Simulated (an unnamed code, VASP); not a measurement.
# Cross-check of BeSe between VASP and the unnamed code, part 2 of 2

One calculation is typed for both programs; each brings its own data sets. How far apart do they land? The structure shown is the end of the unnamed-code relaxation below.

VASP 6.6.1 and the unnamed code.

So far: Set-up; the unnamed code: relaxation, HSE06.

## Step 3: VASP: single point, HSE06

Level of this step: HSE06; plane waves and PAW (Be, Se) (VASP).

The same cell, functional, mesh and smearing now go to VASP, with its own data sets.

Lines of VASP's logs that name or quote its potential files are left out.

The run reads the wave functions of an earlier VASP run, which isn't shown here.

The input, INCAR:

```
SYSTEM = BeSe
PREC = Accurate
ENCUT = 400
EDIFF = 1E-06
NELM = 100
ISMEAR = 0
SIGMA = 0.02
LREAL = .FALSE.
ALGO = Normal
LHFCALC = .TRUE.
AEXX = 0.25
GGA = PE
HFSCREEN = 0.208
LASPH = .TRUE.
NBANDS = 10
PRECFOCK = Fast
LORBIT = 11
LWAVE = .FALSE.
LCHARG = .FALSE.
KPAR = 8
ISIF = 2
```

The input, POSCAR:

```
BeSe
1.0
    0.0000000000      2.5736997498      2.5736997498
    2.5736997498      0.0000000000      2.5736997498
    2.5736997498      2.5736997498      0.0000000000
Be Se
1 1
Direct
    0.0000000000      0.0000000000      0.0000000000
    0.2500000000      0.2500000000      0.2500000000
```

The input, KPOINTS:

```
Automatic mesh
0
Gamma
6 6 6
0 0 0
```

The projector-augmented-wave data sets are Be and Se (PBE family, release 64).

On the command line:

```sh
> mpirun -np 8 vasp_std
```

Numbers of over 12 decimals in the logs are rounded to 6 here.

The log of the run:

```text
[banner, memory and clock lines left out]
running    8 mpi-ranks, on    1 nodes
 distrk:  each k-point on    1 cores,    8 groups
 distr:  one band on    1 cores,    1 groups

 POSCAR found type information on POSCAR BeSe
 POSCAR found :  2 types and       2 ions
|                                                                             |
|           W    W    AA    RRRRR   N    N  II  N    N   GGGG   !!!           |
|           W    W   A  A   R    R  NN   N  II  NN   N  G    G  !!!           |
|           W    W  A    A  R    R  N N  N  II  N N  N  G       !!!           |
|           W WW W  AAAAAA  RRRRR   N  N N  II  N  N N  G  GGG   !            |
|           WW  WW  A    A  R   R   N   NN  II  N   NN  G    G                |
|           W    W  A    A  R    R  N    N  II  N    N   GGGG   !!!           |
|                                                                             |
|     For optimal performance we recommend to set                             |
|       NCORE = 2 up to number-of-cores-per-socket                            |
|     NCORE specifies how many cores store one orbital (NPAR=cpu/NCORE).      |
|     This setting can greatly improve the performance of VASP for DFT.       |
|     The default, NCORE=1 might be grossly inefficient on modern             |
|     multi-core architectures or massively parallel machines. Do your        |
|     Unfortunately you need to use the default for GW and RPA                |
|     calculations (for HF NCORE is supported but not extensively tested      |
|     yet).                                                                   |
|                                                                             |

 LDA part: xc-table for (Slater+PW92), standard interpolation
 found WAVECAR, reading the header
 POSCAR, INCAR and KPOINTS ok, starting setup
 FFT: planning ... GRIDC
 FFT: planning ... GRID_SOFT
 FFT: planning ... GRID
 reading WAVECAR
 the WAVECAR file was read successfully
 initial charge from wavefunction
 entering main loop
       N       E                     dE             d eps       ncg     rms          rms(c)
DAV:   1    -0.101213804629E+02   -0.10121E+02   -0.31352E-01   358   0.440E+00    0.172E+00
DAV:   2    -0.101225600965E+02   -0.11796E-02   -0.31337E-03   372   0.415E-01    0.114E+00
DAV:   3    -0.101218898538E+02    0.67024E-03   -0.41541E-04   364   0.120E-01    0.659E-01
DAV:   4    -0.101216925564E+02    0.19730E-03   -0.16235E-04   394   0.743E-02    0.373E-01
DAV:   5    -0.101216321165E+02    0.60440E-04   -0.35639E-05   380   0.385E-02    0.208E-01
DAV:   6    -0.101216119603E+02    0.20156E-04   -0.83715E-06   394   0.206E-02    0.114E-01
DAV:   7    -0.101216052928E+02    0.66675E-05   -0.26933E-06   368   0.119E-02    0.617E-02
DAV:   8    -0.101216033585E+02    0.19343E-05   -0.88710E-07   252   0.702E-03    0.333E-02
DAV:   9    -0.101216028985E+02    0.46007E-06   -0.32302E-07   196   0.439E-03
   1 F= -.10121603E+02 E0= -.10121603E+02  d E =-.211139E-13
```

OUTCAR, selected parts (step 3):

```text
ion  position               nearest neighbor table
   1  0.000  0.000  0.000-   2 2.23   2 2.23   2 2.23   2 2.23
   2  0.250  0.250  0.250-   1 2.23   1 2.23   1 2.23   1 2.23

  LATTYP: Found a face centered cubic cell.
 ALAT       =     5.1473994996

 Subroutine GETGRP returns: Found 24 space group operations
 (whereof 24 operations were pure point group operations)

The static configuration has the point symmetry T_d .

 Found     16 irreducible k-points:

   k-points           NKPTS =     16   k-points in BZ     NKDIM =    216   number of bands    NBANDS=     10

   dimension x,y,z NGX =    24 NGY =   24 NGZ =   24
   dimension x,y,z NGXF=    48 NGYF=   48 NGZF=   48

   ENCUT  =  400.0 eV  29.40 Ry    5.42 a.u.   5.94  5.94  5.94*2*pi/ulx,y,z

   NELECT =       8.0000    total number of electrons

 k-points in reciprocal lattice and weights: Automatic mesh
   0.00000000  0.00000000  0.00000000       0.005
   0.16666667  0.00000000  0.00000000       0.037
   0.33333333  0.00000000  0.00000000       0.037
   0.50000000  0.00000000  0.00000000       0.019
   0.16666667  0.16666667  0.00000000       0.028
   0.33333333  0.16666667  0.00000000       0.111
   0.50000000  0.16666667  0.00000000       0.111
  -0.33333333  0.16666667  0.00000000       0.111
  -0.16666667  0.16666667  0.00000000       0.056
[...]
-0.33333333  0.33333333  0.16666667       0.111
  -0.33333333  0.50000000  0.16666667       0.056

  exchange ACFDT corr.  =         0.00000000  see jH, gK, PRB 81, 115126

 average (electrostatic) potential at core
       1 -34.1106       2 -50.4130

 E-fermi :   2.8391

 k-point     1 :       0.0000    0.0000    0.0000
  band No.  band energies     occupation
      1     -12.3437      2.00000
      2       2.7438      2.00000
      3       2.7438      2.00000
      4       2.7438      2.00000
      5       8.1837      0.00000
      6       8.8248      0.00000
      7       8.8248      0.00000
      8       8.8248      0.00000
      9      16.0455      0.00000
    ...

 k-point     2 :       0.1667    0.0000    0.0000
  band No.  band energies     occupation
      1     -12.0450      2.00000
      2       0.6048      2.00000
      3       2.3822      2.00000
      4       2.3822      2.00000
      5       8.3446      0.00000
      6       9.4110      0.00000
      7       9.4110      0.00000
      8      10.7798      0.00000
      9      15.2532      0.00000
    ...

 k-point     3 :       0.3333    0.0000    0.0000
  band No.  band energies     occupation
      1     -11.3142      2.00000
      2      -2.2434      2.00000
      3       1.8186      2.00000
      4       1.8186      2.00000
      5       8.1695      0.00000
      6       9.8743      0.00000
      7       9.8743      0.00000
      8      13.4572      0.00000
      9      15.9557      0.00000
    ...

  Total       -0.0321633     -0.0321633     -0.0321633      0.0000000      0.0000000     -0.0000000
  in kB       -1.5113600     -1.5113600     -1.5113600      0.0000000      0.0000000     -0.0000000
  external PRESSURE =      -1.5113600 kB  Pullay stress =       0.0000000 kB

  energy-cutoff  :      400.00
  volume of cell :       34.10
      direct lattice vectors                 reciprocal lattice vectors
     0.000000000  2.573699750  2.573699750    -0.194272856  0.194272856  0.194272856
     2.573699750  0.000000000  2.573699750     0.194272856 -0.194272856  0.194272856
     2.573699750  2.573699750  0.000000000     0.194272856  0.194272856 -0.194272856

 POSITION                                       TOTAL-FORCE (eV/Angst)
 -----------------------------------------------------------------------------------
      0.00000      0.00000      0.00000         0.000000      0.000000      0.000000
      1.28685      1.28685      1.28685        -0.000000     -0.000000     -0.000000
 -----------------------------------------------------------------------------------
    total drift:                                0.000001     -0.000001      0.000000

  FREE ENERGIE OF THE ION-ELECTRON SYSTEM (eV)
  ---------------------------------------------------
  free  energy   TOTEN  =       -10.1216028985 eV

  energy  without entropy=      -10.1216028985  energy(sigma->0) =      -10.12160290

 total charge
# of ion       s       p       d       tot
------------------------------------------
    1        0.374   0.601   0.000   0.975
    2        1.435   2.576   0.031   4.042
--------------------------------------------------
tot          1.808   3.177   0.031   5.017

[... 3 further parts left out ...]
```

The run ends at a pressure of -0.15 GPa.

## Step 4: Comparison

Known differences besides the potentials themselves: exact exchange at q = 0 is treated differently, which shows on coarse meshes; VASP keeps PBE cores, the unnamed code makes them for the functional; the data sets hold 18 valence electrons in the unnamed code (on its default PAW (the set named soft_2) files) and 8 in VASP; the cutoff is 420 eV in the unnamed code and 400 eV in VASP; the unnamed code's pressure holds a Pulay correction, VASP's none; VASP takes a coarser grid for exact exchange (PRECFOCK = Fast). Total energies have different zeros and are not compared.

Both answers:

```
              quantity  unnamed  VASP  difference
        pressure (GPa)    0.00  -0.15       +0.15
gap on the k mesh (eV)   3.470  3.479      -0.008
```

A gap on the mesh is an upper bound, since the band edges may lie between its points.

## Step 5: What came out

```
difference in gap on the k mesh (single point, HSE06) : -0.0084 eV
```

**Reading.** The difference in gap on the k mesh is -0.0084 eV (single point, HSE06), within the 0.08 eV picked in this series as the mark of a large difference. The data sets hold unlike numbers of valence electrons (18 in the unnamed code and 8 in VASP), so part of the differences may come from the potentials. 1 further pair of this series is not shown here. How closely two codes agree says nothing of how well the functional describes the real material.

[Lines on the potential files, build, host, timing and source positions are cut from VASP's logs without a mark.]

[Logs are printed without paths, hosts, clocks, repeated set-up lines and the standing remarks that a program may print on its own settings, such as how far it seeks lower states.]

[Hosts, paths, dates, database ids (printed as entryN), source tags and the programs' standing remarks are cut or masked in the printed files.]

[VASP runs that did not converge can be left out without a line of their own.]
